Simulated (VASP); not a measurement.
# CdW (P4/mmm) in VASP: single point with PBE

Aim: the single point of CdW with PBE.

Program: VASP 6.6.1. These are calculated values, not measurements. Logs are shortened: lines on timing, memory, paths and dates and some standing lists are left out, and cuts for length are marked.

**1. The cell of the first run**

The structure is tetragonal, space group P4/mmm (No. 123). The conventional cell has a = 3.086 Å, b = 3.086 Å, c = 3.976 Å, α = 90.00°, β = 90.00°, γ = 90.00°. Cd (site symmetry 4/mmm) is surrounded by 8 W at 2.95 Å and 4 Cd at 3.09 Å. Around W (site symmetry 4/mmm) lie 8 Cd at 2.95 Å and 4 W at 3.09 Å.

The cell comes from a database or a generator and needn't be the stable form of this composition.

**2. Single point, PBE (Pt replaced by W, lengths x 1.056, strained and moved within the space group)**

File INCAR:

```
SYSTEM = CdW
  ALGO = Normal
  EDIFF = 1E-7
  ENCUT = 520
  GGA = PE
  ISIF = 2
  ISMEAR = 0
  LASPH = .TRUE.
  LCHARG = .FALSE.
  LREAL = .FALSE.
  LWAVE = .FALSE.
  NBANDS = 20
  NELM = 100
  PREC = Accurate
  SIGMA = 0.1
```

File KPOINTS:

```
k-points
0
G
  14 14 10
  0 0 0
```

File POSCAR:

```
CdW
1.0
    3.0861051034      0.0000000000      0.0000000000
    0.0000000000      3.0861051034      0.0000000000
    0.0000000000      0.0000000000      3.9757155162
Cd W
1 1
Direct
    0.0000000000      0.0000000000      0.0000000000
    0.5000000000      0.5000000000      0.5000000000
```

Potentials or basis: VASP PAW PBE potentials, release 64 (Cd, W_sv).

On the command line:

```console
> cat potpaw_PBE.64/Cd/POTCAR potpaw_PBE.64/W_sv/POTCAR > POTCAR
> mpirun -np 1 vasp_std > vasp.out
```

OUTCAR:

```text
SYSTEM = CdW
   EDIFF = 1E-7
   ENCUT = 520
   GGA = PE
   ISIF = 2
   ISMEAR = 0
   LASPH = .TRUE.
   LREAL = .FALSE.
   NELM = 100
   PREC = Accurate

 ion  position               nearest neighbor table
   1  0.000  0.000  0.000-   2 2.95   2 2.95   2 2.95   2 2.95   2 2.95   2 2.95   2 2.95   2 2.95

   2  0.500  0.500  0.500-   1 2.95   1 2.95   1 2.95   1 2.95   1 2.95   1 2.95   1 2.95   1 2.95

  LATTYP: Found a simple tetragonal cell.
 ALAT       =     3.0861051034
 C/A-ratio  =     1.2882631612

  Lattice vectors:

 A1 = (   3.0861051034,   0.0000000000,   0.0000000000)
 A2 = (   0.0000000000,   3.0861051034,   0.0000000000)
 A3 = (   0.0000000000,   0.0000000000,   3.9757155162)

Analysis of symmetry for initial positions (statically):
=====================================================================
 Subroutine PRICEL returns:
 Original cell was already a primitive cell.

 Routine SETGRP: Setting up the symmetry group for a
 simple tetragonal supercell.

 Subroutine GETGRP returns: Found 16 space group operations
 (whereof 16 operations were pure point group operations)
 out of a pool of 16 trial point group operations.

The static configuration has the point symmetry D_4h.

Analysis of symmetry for dynamics (positions and initial velocities):
=====================================================================
 Subroutine PRICEL returns:
 Original cell was already a primitive cell.

 Routine SETGRP: Setting up the symmetry group for a
 simple tetragonal supercell.

 Subroutine GETGRP returns: Found 16 space group operations
 (whereof 16 operations were pure point group operations)
 out of a pool of 16 trial point group operations.

The dynamic configuration has the point symmetry D_4h.

 Subroutine INISYM returns: Found 16 space group operations
 (whereof 16 operations are pure point group operations),
 and found     1 'primitive' translations

----------------------------------------------------------------------------------------

                                     Primitive cell

  volume of cell :      37.8649

  direct lattice vectors                    reciprocal lattice vectors
     3.086105103  0.000000000  0.000000000     0.324033034  0.000000000  0.000000000
     0.000000000  3.086105103  0.000000000     0.000000000  0.324033034  0.000000000
     0.000000000  0.000000000  3.975715516     0.000000000  0.000000000  0.251527051

  length of vectors
     3.086105103  3.086105103  3.975715516     0.324033034  0.324033034  0.251527051

  position of ions in fractional coordinates (direct lattice)
[... 73 lines left out ...]
   ISPIN  =      1    spin polarized calculation?
   LNONCOLLINEAR =      F non collinear calculations
   LSORBIT =      F    spin-orbit coupling
   LASPH  =      T    aspherical Exc in radial PAW
   ENCUT  =  520.0 eV  38.22 Ry    6.18 a.u.   5.74  5.74  7.39*2*pi/ulx,y,z
   NELM   =    100;   NELMIN=  2; NELMDL= -5     # of ELM steps
   EDIFF  = 0.1E-06   stopping-criterion for ELM
   LREAL  =      F    real-space projection
   EDIFFG = 0.1E-05   stopping-criterion for IOM
   NSW    =      0    number of steps for IOM
   IBRION =     -1    ionic relax: 0-MD 1-quasi-New 2-CG
   NFREE  =      0    steps in history (QN), initial steepest desc. (CG)
   ISIF   =      2    stress and relaxation
   ISYM   =      2    0-nonsym 1-usesym 2-fastsym
   POTIM  = 0.5000    time-step for ionic-motion
   TEBEG  =    0.0;   TEEND  =   0.0 temperature during run
   PSTRESS=    0.0 pullay stress
   NELECT =      26.0000    total number of electrons
   NUPDOWN=      -1.0000    fix difference up-down
   EMIN   =  10.00;   EMAX   =-10.00  energy-range for DOS
   EFERMI =   0.00;   METHOD = LEGACY
   ISMEAR =     0;   SIGMA  =   0.10  broadening in eV -4-tet -1-fermi 0-gaus
   EFERMI_NEDOS =   21; number of points for ismear=-14 and -15
   IALGO  =     38    algorithm
   IMIX   =      4    mixing-type and parameters
     AMIX     =   0.40;   BMIX     =  1.00
     AMIX_MAG =   1.60;   BMIX_MAG =  1.00
  volume/ion in A,a.u.               =      18.93       127.76
  Fermi-wavevector in a.u.,A,eV,Ry     =   1.444288  2.729308 28.381302  2.085967
  Thomas-Fermi vector in A             =   2.562600
   LORBIT       =      0    0 simple, 1 ext, 2 COOP (PROOUT), +10 PAW based schemes
   GGA     = PE    functional components
   LHFCALC =     F    Hartree Fock is set to
   AEXX    =    0.0000 exact exchange contribution
   IVDW    =     0    specifies the selected vdW correction
   LEPSILON=     F    determine dielectric tensor
   LRPA    =     F    only Hartree local field effects (RPA)
 non-spin polarized calculation
 Gauss-broadening in eV      SIGMA  =   0.10
  energy-cutoff  :      520.00
  volume of cell :       37.86
 maximum number of plane-waves:      1040
 NGX is ok and might be reduce to    24
   NGX = 11   NGY = 11   NGZ = 15

 number of electron      26.0000001 magnetization

 Free energy of the ion-electron system (eV)
  ---------------------------------------------------
  ext. energy  EPLUGINS =         0.00000000
  ---------------------------------------------------
  free energy    TOTEN  =       -11.61461757 eV

  energy without entropy =      -11.60235182  energy(sigma->0) =      -11.60848470

 E-fermi :   6.3250     XC(G=0): -12.2279

 val. band max:        6.3247422552   @ k =   0.4286   0.1429   0.0000
 cond. band min:       6.3276356731   @ k =   0.4286   0.2857   0.3000
 fundamental gap:      0.0028934178
 Fermi energy:         6.3250059396

 k-point     1 :       0.0000    0.0000    0.0000
  band No.  band energies     occupation
      1     -68.1764      2.00000
      2     -32.3583      2.00000
      3     -32.1671      2.00000
      4     -32.1671      2.00000
      5      -3.0994      2.00000
      6      -2.9554      2.00000
[... 541 lines left out ...]
     19      15.7466      0.00000
     20      18.2388      0.00000

 [... further k-points ...]
[... 5 lines left out ...]
  --------------------------------------------------------------------------------------
  -------------------------------------------------------------------------------------
  Total       -3.2900189     -3.2900189      0.3038057      0.0000000      0.0000000      0.0000000
  in kB     -139.2105829   -139.2105829     12.8549330      0.0000000      0.0000000      0.0000000
  external PRESSURE =     -88.5220776 kB  Pullay stress =       0.0000000 kB

 VOLUME and BASIS-vectors are now :
 -----------------------------------------------------------------------------
  energy-cutoff  :      520.00
  volume of cell :       37.86
      direct lattice vectors                 reciprocal lattice vectors
     3.086105103  0.000000000  0.000000000     0.324033034  0.000000000  0.000000000
     0.000000000  3.086105103  0.000000000     0.000000000  0.324033034  0.000000000
     0.000000000  0.000000000  3.975715516     0.000000000  0.000000000  0.251527051

 POSITION                                       TOTAL-FORCE (eV/Angst)
 -----------------------------------------------------------------------------------
      0.00000      0.00000      0.00000         0.000000      0.000000      0.000000
      1.54305      1.54305      1.98786         0.000000      0.000000      0.000000
 -----------------------------------------------------------------------------------
    total drift:                                0.000000      0.000000     -0.000000

  FREE ENERGIE OF THE ION-ELECTRON SYSTEM (eV)
  ---------------------------------------------------
  free  energy   TOTEN  =       -11.6146175742 eV

  energy  without entropy=      -11.6023518173  energy(sigma->0) =      -11.60848470
```

OSZICAR:

```text
N       E                     dE             d eps       ncg     rms          rms(c)
DAV:   1     0.239027018621E+03    0.23903E+03   -0.15633E+04  8880   0.142E+03
DAV:   2    -0.539534142936E+01   -0.24442E+03   -0.23840E+03  9140   0.408E+02
DAV:   3    -0.123005376856E+02   -0.69052E+01   -0.68390E+01 10028   0.736E+01
DAV:   4    -0.123491957837E+02   -0.48658E-01   -0.48622E-01  9220   0.598E+00
DAV:   5    -0.123497274134E+02   -0.53163E-03   -0.53162E-03  9824   0.564E-01    0.129E+01
DAV:   6    -0.116946069464E+02    0.65512E+00   -0.13163E+00  9448   0.107E+01    0.539E+00
DAV:   7    -0.116214814007E+02    0.73126E-01   -0.18528E-01  9640   0.383E+00    0.241E+00
DAV:   8    -0.116145784207E+02    0.69030E-02   -0.14592E-02  9116   0.125E+00    0.260E-01
DAV:   9    -0.116145782118E+02    0.20884E-06   -0.27258E-04  9476   0.113E-01    0.112E-01
DAV:  10    -0.116146141658E+02   -0.35954E-04   -0.56643E-05  9592   0.707E-02    0.224E-02
DAV:  11    -0.116146184575E+02   -0.42917E-05   -0.54292E-06  9220   0.252E-02    0.847E-03
DAV:  12    -0.116146177694E+02    0.68811E-06   -0.17143E-07  6196   0.427E-03    0.124E-03
DAV:  13    -0.116146175736E+02    0.19577E-06   -0.41163E-08  4796   0.211E-03    0.441E-04
DAV:  14    -0.116146175742E+02   -0.58753E-09   -0.45686E-09  4640   0.630E-04
   1 F= -.11614618E+02 E0= -.11608485E+02  d E =-.122658E-01
```

stdout:

```text
POSCAR found type information on POSCAR CdW
 POSCAR found :  2 types and       2 ions
 scaLAPACK will be used
 LDA part: xc-table for (Slater+PW92), standard interpolation
 POSCAR, INCAR and KPOINTS ok, starting setup
 FFT: planning ... GRIDC
 FFT: planning ... GRID_SOFT
 FFT: planning ... GRID
 WAVECAR not read
 entering main loop
```

It took 1.7 min on 1 thread of AMD EPYC 7R43 (Zen 3), shared host; peak memory 0.24 GiB.

Results:

```
Free energy            : -11.6146 eV
Pressure               : -8.9 GPa
Band gap on the k mesh : none (metal or under the smearing width)
```

Spin-orbit coupling is left out, which matters for the levels of W.
